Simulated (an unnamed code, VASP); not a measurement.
# B5O8 (V_B) in two plane-wave programs

Wanted: the spread between two codes on one cell, functional and k mesh. The cell is taken from a series of runs on this material, whose earlier steps may have relaxed, scaled, displaced or heated it; both programs get it as it stands.

Method: plane waves, with VASP 6.6.1 beside it; PBE0 form with 32.9 % exact exchange, in the unnamed code.

### 1. The structure

The cell holds 39 atoms: 15 B and 24 O. Its edges and angles: a = 6.203 Å, b = 8.851 Å, c = 9.090 Å, α = 40.4°, β = 67.7°, γ = 71.9°. It derives from B2O3 (B2O3 (Cmc2_1)). Nearest the centre at fractional (0.628, 0.304, 0.531): O23 at 1.57 Å, O25 at 1.63 Å, O30 at 1.69 Å, O34 at 1.70 Å, B9 at 2.49 Å, B13 at 2.50 Å, B14 at 2.51 Å, B4 at 2.51 Å. The cell carries charge −3.

Coordinates:

```xyz
39
Lattice="0.0000 -4.6243 -4.1344 7.8261 0.0000 -4.1344 7.8261 -4.6243 0.0000" Properties=species:S:1:pos:R:3 pbc="T T T"
B     5.1723   -1.5860   -1.7222
B     9.0964   -3.9110   -1.8045
B     9.1096   -3.9119   -5.9194
B    13.1039   -6.1009   -5.9472
B     6.4575   -0.6655   -3.8057
B    10.4489   -3.1127   -3.8677
B     2.6951   -3.0661   -3.8844
B     5.2845   -3.0384   -3.8793
B     9.0230   -5.4860   -3.9030
B     9.0999   -5.3756   -7.9787
B    13.0303   -7.5842   -8.0028
B     2.5990   -1.5782   -1.8202
B     6.5174   -3.9305   -1.8011
B     6.5168   -3.8303   -5.8404
B    10.5110   -6.2175   -5.9258
O     3.8667   -1.1736   -2.1261
O     7.8343   -3.4819   -2.0466
O     7.8462   -3.5290   -6.2412
O    11.7546   -5.7843   -6.2737
O     7.7900   -1.1078   -4.0694
O    11.7279   -3.5457   -4.0643
O     3.9640   -3.5191   -4.1165
O     7.9241   -5.9631   -4.2703
O     2.2906   -2.9345   -2.4216
O     6.2264   -5.1995   -2.2625
O     6.1357   -5.1861   -6.4948
O    10.1030   -7.5652   -6.5454
O     9.4686   -4.0400   -4.4918
O    13.2684   -6.2167   -4.4110
O     5.3395   -6.3568   -4.5002
O     1.6665   -4.0466   -4.4818
O    10.0835   -1.7406   -4.4813
O     6.2219   -3.9449   -0.2753
O     6.2748   -3.7973   -4.4871
O    10.2823   -6.3619   -4.4817
O     5.5574   -2.9018   -2.4055
O     9.4250   -5.2573   -2.4030
O     9.4922   -5.2503   -6.5444
O    13.3870   -7.4690   -6.5317
```

### 2. The unnamed code: single point, PBE0 form with 32.9 % exact exchange

The unnamed code runs on its default PAW (the set named soft_2) files.

A single point takes one fixed geometry, so differences don't come from the geometry; what else differs is listed under the comparison.

Contents of input.yaml:

```yaml
crystal:
  checkpoint: "../qm3.relax.run"
  host: checkpoint
total_charge: -3
basis:
  ecutwfc: 420
  xc_grid: 2
hamiltonian:
  xc: { preset: pbe0, exx: 0.329 }
kpoints:
  mp_grid: { grid: [1, 1, 1] }
scf:
  occupations: { method: fermi_dirac, width: 0.01 }
  max_iter: 80
output:
  forces: true
  charged_corrections:
    epsilon: [3.12, 2.97, 3.02]
    static_epsilon: [6.32, 6.24, 6.26]
    defect_position: [0.628129, 0.30418, 0.530682]
  eigenvalues: true
  eigenstates: { localisation: true }
  populations: true
checkpoint:
  read: "../qm3.relax.run"
  write: "../qm3.hyb.run"
  compress: false
  write_wavefunctions: false
  write_every: 100000
```

Run with:

```bash
$ dft run input.yaml --threads 4 --pin off --max-ram 9420MiB --backend cpu --events-out ev --progress --plain --runs-dir out
```

Numbers of over 12 decimals in the logs are rounded to 6 here.

The log of the run:

```text
Warning: checkpoint.read: hamiltonian.xc differs: saved pbesol, current {"exchange":"pbe","correlation":"pbe","exx":{"coeff":0.329,"omega":null}}; the SCF iterates under this deck's functional from the saved state
crystal.checkpoint: the structure is that of <dir>, a `relax` run, at its step 7: its result, under pbesol at a charge of -3 e; 39 atoms read, 0 with a starting moment; this deck's functional is {"exchange":"pbe","correlation":"pbe","exx":{"coeff":0.329,"omega":null}}; crystal.structure_sha256 for this input is
Engine: dft, aarch64-unknown-linux-gnu
Pseudopotentials: kind: paw
Pseudopotential: B, paw, valence charge 3, recommended cutoff 420 eV (normal), B.paw
Pseudopotential: O, paw, valence charge 6, recommended cutoff 420 eV (normal), O.paw
Functional definition: unnamed
  parameter a_1 = 0.329
  exchange = (1 - a_1)*pbe_x + a_1*exact_x
  correlation = pbe_c
Crystal: 39 atoms, lattice volume = 299.248 Å³
Basis set: ecut = 420 eV, 5865 PW (Γ), exchange–correlation on 90×120×128 points (8 copies of the dense FFT grid, shifted against one another)
Bands: 135, of which v1, the nominal top of the filled ones, is band 96 counted from 1 (95 counted from 0)
Symmetry: 1 space group operations
Space group: P1 (ITA 1), of the structure as read, at distance tolerance 6.7e-5 Å
k-points: 1
Non-local potential: B, projectors of the file, l = 0: 2, l = 1: 2, l = 2: 1
Non-local potential: O, projectors of the file, l = 0: 2, l = 1: 2, l = 2: 1
PAW form: soft (Blöchl's): semilocal exchange-correlation on the pseudo side does not see the compensation charge
PAW frozen core: B, regenerated for the run's functional, and the local potential with it (the file was generated under x = pbe(κ = 0.804, μ = 0.219515), c = pbe(β = 0.066725))
PAW frozen core: O, regenerated for the run's functional, and the local potential with it (the file was generated under x = pbe(κ = 0.804, μ = 0.219515), c = pbe(β = 0.066725))
PAW one-centre angular grid: B, 110 points (default); XC on 64 Gauss nodes
PAW one-centre angular grid: O, 110 points (default); XC on 64 Gauss nodes
Initial density: read from a saved state, or passed on in memory by an earlier SCF of this step, an earlier step, the calling program or the single point that the run made first
Initial wavefunctions: pseudopotential atomic-orbital guess
Functional: x = pbe(κ = 0.804, μ = 0.219515), c = pbe(β = 0.066725), warm-up for x = 0.671 pbe(κ = 0.804, μ = 0.219515) + 0.329 exact, c = pbe(β = 0.066725)
iter 1 solved again at ethr=1.74e-4 eV; its pass at ethr=1.00e-1 eV (dr2=3.34e-1 eV) is discarded
SCF iter   1: F=—  HF=-15961.926654 eV  |F-HF|=—  |Δ(HF+E_count)|=         —  Δρ=1.30e-2  dr2=3.47e-1  ethr=1.74e-4  ⟨swp⟩=12.0  Hψ=945  notcnv=0
preconditioner: auto → none  [insulator: Δε(μ)=6.638 eV  Ē_g=19.210 eV  σ=0.010 eV  W_gap=1.00  n_scr=86 (ndim 8)  ℏωp=29.7 eV  f_vac=0.025  D(μ)=0.00/eV (n_scr^D=0)]
iter 2 solved again at ethr=1.62e-5 eV; its pass at ethr=1.74e-4 eV (dr2=3.12e-2 eV) is discarded
SCF iter   2: F=—  HF=-15961.828054 eV  |F-HF|=—  |Δ(HF+E_count)|=   9.86e-2  Δρ=4.04e-3  dr2=3.18e-2  ethr=1.62e-5  ⟨swp⟩=3.0  Hψ=670  notcnv=0
SCF iter   3: F=-15961.817017 eV  HF=-15961.818013 eV  |F-HF|=9.96e-4  |Δ(HF+E_count)|=   1.00e-2  Δρ=9.21e-4  dr2=2.09e-3  ethr=1.62e-5  ⟨swp⟩=5.0  Hψ=382  notcnv=0
SCF 1 stopped early in 3 iterations: F = -15961.817017 eV  dr2 = 2.09e-3
  greatest PAW one-centre occupation: 0.874 electrons in one spin orbital (limit 2), on the O atom at site 22 (counted from 0), in its partial waves of l = 0
Initial density: handed on by an earlier stage of this run
Initial wavefunctions: those handed on with the density
Functional: x = 0.671 pbe(κ = 0.804, μ = 0.219515) + 0.329 exact, c = pbe(β = 0.066725)
Exchange kernel: α = 0.3290, full range, Wigner–Seitz truncation, v(0) = 1529.9089 eV·Å³, q-mesh 1×1×1, nearest image of the exchange supercell L = 6.20 Å, pair-density grid 30×40×45, without the augmentation charges, whose exchange is taken in its separable form (sized by the pseudopotential files, 40×40×60 at the most)
Frozen-core exchange: fock
SCF iter   1: F=—  HF=-15965.566409 eV  |F-HF|=—  |Δ(HF+E_count)|=         —  Δρ=1.19e-2  dr2=2.98e-1  ethr=1.09e-5  ⟨swp⟩=8.0  Hψ=659  notcnv=0
preconditioner: auto → none  [insulator: Δε(μ)=10.239 eV  Ē_g=23.877 eV  σ=0.010 eV  W_gap=1.00  n_scr=86 (ndim 8)  ℏωp=29.7 eV  f_vac=0.029  D(μ)=0.00/eV (n_scr^D=0)]
SCF iter   2: F=—  HF=-15965.454837 eV  |F-HF|=—  |Δ(HF+E_count)|=   1.12e-1  Δρ=5.30e-3  dr2=5.25e-2  ethr=1.09e-5  ⟨swp⟩=5.0  Hψ=460  notcnv=0
SCF iter   3: F=—  HF=-15965.608459 eV  |F-HF|=—  |Δ(HF+E_count)|=   1.54e-1  Δρ=2.69e-3  dr2=1.93e-2  ethr=1.09e-5  ⟨swp⟩=6.0  Hψ=447  notcnv=0
[...]
Frozen-core exchange: fock
SCF iter   1: F=—  HF=-15965.603504 eV  |F-HF|=—  |Δ(HF+E_count)|=         —  Δρ=1.58e-4  dr2=6.98e-5  ethr=7.49e-7  ⟨swp⟩=8.0  Hψ=369  notcnv=0
preconditioner: auto → none  [insulator: Δε(μ)=10.103 eV  Ē_g=23.832 eV  σ=0.010 eV  W_gap=1.00  n_scr=86 (ndim 8)  ℏωp=29.7 eV  f_vac=0.036  D(μ)=0.00/eV (n_scr^D=0)]
SCF iter   2: F=—  HF=-15965.603484 eV  |F-HF|=—  |Δ(HF+E_count)|=   1.95e-5  Δρ=2.90e-5  dr2=1.63e-6  ethr=3.22e-8  ⟨swp⟩=4.0  Hψ=252  notcnv=0
[...]
Exchange kernel: α = 0.3290, full range, Wigner–Seitz truncation, v(0) = 1529.9089 eV·Å³, q-mesh 1×1×1, nearest image of the exchange supercell L = 6.20 Å, pair-density grid 30×40×45, without the augmentation charges, whose exchange is taken in its separable form (sized by the pseudopotential files, 40×40×60 at the most)
Frozen-core exchange: fock
SCF iter   1: F=—  HF=-15965.603489 eV  |F-HF|=—  |Δ(HF+E_count)|=         —  Δρ=6.03e-6  dr2=5.35e-8  ethr=3.05e-10  ⟨swp⟩=10.0  Hψ=398  notcnv=0
preconditioner: auto → none  [insulator: Δε(μ)=10.096 eV  Ē_g=23.830 eV  σ=0.010 eV  W_gap=1.00  n_scr=86 (ndim 8)  ℏωp=29.7 eV  f_vac=0.036  D(μ)=0.00/eV (n_scr^D=0)]
SCF iter   2: F=-15965.603489 eV  HF=-15965.603489 eV  |F-HF|=6.29e-10  |Δ(HF+E_count)|=   1.82e-8  Δρ=8.03e-7  dr2=1.41e-9  ethr=2.65e-11  ⟨swp⟩=4.0  Hψ=305  notcnv=0
SCF 4 converged in 2 iterations: F = -15965.603489 eV  dr2 = 1.41e-9
  Residual-converged pass: ⟨swp⟩=3.0  Hψ=311  notcnv=0  max |occ|·‖R‖ = 5.0e-7 eV (tolerance 6.6e-7 eV)  dr2=1.36e-9  dr2_onsite=2.76e-10  max |Δocc| = 0.0e0
hybrid outer 3: dexx = +2.395e-9 eV, tail = 3.39e-9 eV, Δε = 1.13e-4 eV (about 2.79e-5 eV left of the loop's levels), ΔF = 1.32e-4 eV/Å (tail 5.35e-4)
hybrid SCF converged: 3 outer / 13 inner (+3 warm-up), last move |dexx| = 2.39e-9 eV, tail = 3.39e-9 eV
Stability not checked: this state was not tested for a lower state beside it, because the functional holds exact exchange (a hybrid, or Hartree-Fock), whose exchange loop this test does not read (fock_operator; see scf.lower_state_search)
Free energy (F): -15965.603489 eV
Frozen-core exchange: fock
Harris-Foulkes:  -15965.603489 eV  (|F-HF|=6.29e-10)
Internal energy: -15965.603489 eV  (E = F + TS)
E sigma→0 (E₀):  -15965.603489 eV
Fermi energy:    10.108012 eV
--- Per-component energies (eV) ---
  E_band       = -1029.440100
  E_kinetic    = 5089.836653
  E_local      = -9744.024349  (includes V_loc(G=0)·N_el)
  E_nonlocal   = 1300.423141
  E_hartree    = 3362.536309
  E_xc         = -1600.766083
  E_vxc        = -2012.686746  (∫ρ·V_xc dr)
  E_exx        = -849.446013  (= α·E_x^exact, valence–valence)
  E_paw        = -4839.929454  (= ΣΔE_a)
  E_vpaw       = -689.232099  (= ΣTr[D̂ρ^β])
  E_aug_tail   = 0.061635  (compensation charges beyond the density's cutoff)
  E_ewald      = -8683.245286
  E_core_change = -1.050045  (= ΣΔE_core)
  E_smearing   = -0.000000  (= −TS)
  E_closure    = 0.000003  (closes the sum)
  E_deformation_potential = -44.260692  (in the stress; not in F)
  Σ components = -15965.603489   (vs F -15965.603489, Δ=0.00e0)
--- Forces (eV/Å), atoms counted from 1 ---
  atom   1  B      0.00684326    -0.01345903     0.08632361
  atom   2  B     -0.09869921     0.01416257     0.01189837
  atom   3  B     -0.08313266    -0.02208392     0.00566437
  atom   4  B      0.04729519     0.06629815    -0.04231354
  atom   5  B     -0.01690257     0.05053992     0.02889373
  atom   6  B      0.04708409    -0.01893482     0.02164293
  atom   7  B      0.08550098     0.00259698     0.00373778
  atom   8  B      0.07031761    -0.03421574    -0.02023083
  atom   9  B     -0.41434514    -0.17800269    -0.12478422
  atom  10  B     -0.04877142     0.02395645     0.03049381
  atom  11  B      0.03113889     0.06622506    -0.03554637
  atom  12  B      0.06053640    -0.00106853    -0.01655132
  atom  13  B      0.02416368    -0.09676259    -0.01059011
  atom  14  B      0.01811151    -0.00977212     0.06801091
  atom  15  B      0.07877468     0.01931346     0.00012089
  atom  16  O     -0.10216409    -0.25854155     0.20747607
  atom  17  O      0.10503917    -0.26759531     0.13511220
  atom  18  O      0.10098676    -0.19216462     0.19276108
  atom  19  O     -0.10589742    -0.23443760     0.20957653
  atom  20  O      0.09761143     0.20960959     0.11746017
  atom  21  O     -0.11376247     0.29734543     0.09557893
  atom  22  O     -0.10925935     0.28813234     0.12158696
  atom  23  O      0.90052873     0.32774051     0.23466629
  atom  24  O     -0.05674253     0.07767815    -0.07298040
[...]
atom  32  O     -0.05964226    -0.04977323    -0.10277106
  atom  33  O     -0.14157285    -0.14747269    -0.09238249
  atom  34  O     -0.27146992     0.28876376    -0.25197249
  atom  35  O     -0.15684120    -0.12863353    -0.12007742
  atom  36  O      0.04709139     0.04632137    -0.08159523
  atom  37  O      0.10926929     0.03460309    -0.05599999
  atom  38  O      0.05194585     0.06838884    -0.09270874
  atom  39  O      0.04947271     0.07639519    -0.06340173
  max |Σ_I F_I| component: 7.75e-5 eV/Å
--- Charged-cell corrections in eV (Makov–Payne, q = -3.000 e, ε = [3.120, 2.970, 3.020] of the electrons, [6.320, 6.240, 6.260] with the ions) ---
  F (periodic)     = -15965.603489  (uncorrected; the corrections below are reported, never added to it)
  E_corr1          = +8.936698  (monopole, q²α_M/2ε̄L, of the cell on which ε is isotropic)
  F Makov-Payne    = n/a  (the rows are of the electrons' constant alone; dft place-levels tells what screens the charge)
  no potential alignment in this run, which stands beside a crystal: run the host's input off dft write-host-input, and read the two finished runs by dft place-levels (neither reads a slab, a wire or a sheet, whose cell leaves a vacuum)
--- Band table (eV) ---
  k-point 0: bands = [... 92 lower, 3.4686, 3.7247, 4.6767, 5.0603, 15.1557, 15.7242, 15.8798, 16.2057, ... 35 higher]
--- Löwdin populations: 39 sites ---
  site symbol       q [e]
     0      B      2.3696
     1      B      2.3626
     2      B      2.3587
     3      B      2.3728
     4      B      2.3662
     5      B      2.3725
     6      B      2.3667
     7      B      2.3790
     8      B      2.4466
     9      B      2.3620
    10      B      2.3743
    11      B      2.3726
    12      B      2.3654
    13      B      2.3643
    14      B      2.3671
    15      O      6.5109
    16      O      6.4829
    17      O      6.4952
    18      O      6.5021
    19      O      6.4987
    20      O      6.5176
    21      O      6.5052
    22      O      6.6711
    23      O      6.4016
[...]
31      O      6.4042
    32      O      6.3972
    33      O      6.4821
    34      O      6.4134
    35      O      6.4052
    36      O      6.4057
    37      O      6.3880
    38      O      6.4031
  spilling = 0.007983 (of n_electrons = 192.000000)
```

Elapsed: 17 s, on 4 threads of Arm Neoverse V1, shared host; peak memory 0.7 GiB.

[end of part 1 of 2]

[Lines on the potential files, build, host, timing and source positions are cut from VASP's logs without a mark.]

[Logs are printed without paths, hosts, clocks, repeated set-up lines and the standing remarks that a program may print on its own settings, such as how far it seeks lower states.]

[Hosts, paths, dates, database ids (printed as entryN), source tags and the programs' standing remarks are cut or masked in the printed files.]

[VASP runs that did not converge can be left out without a line of their own.]
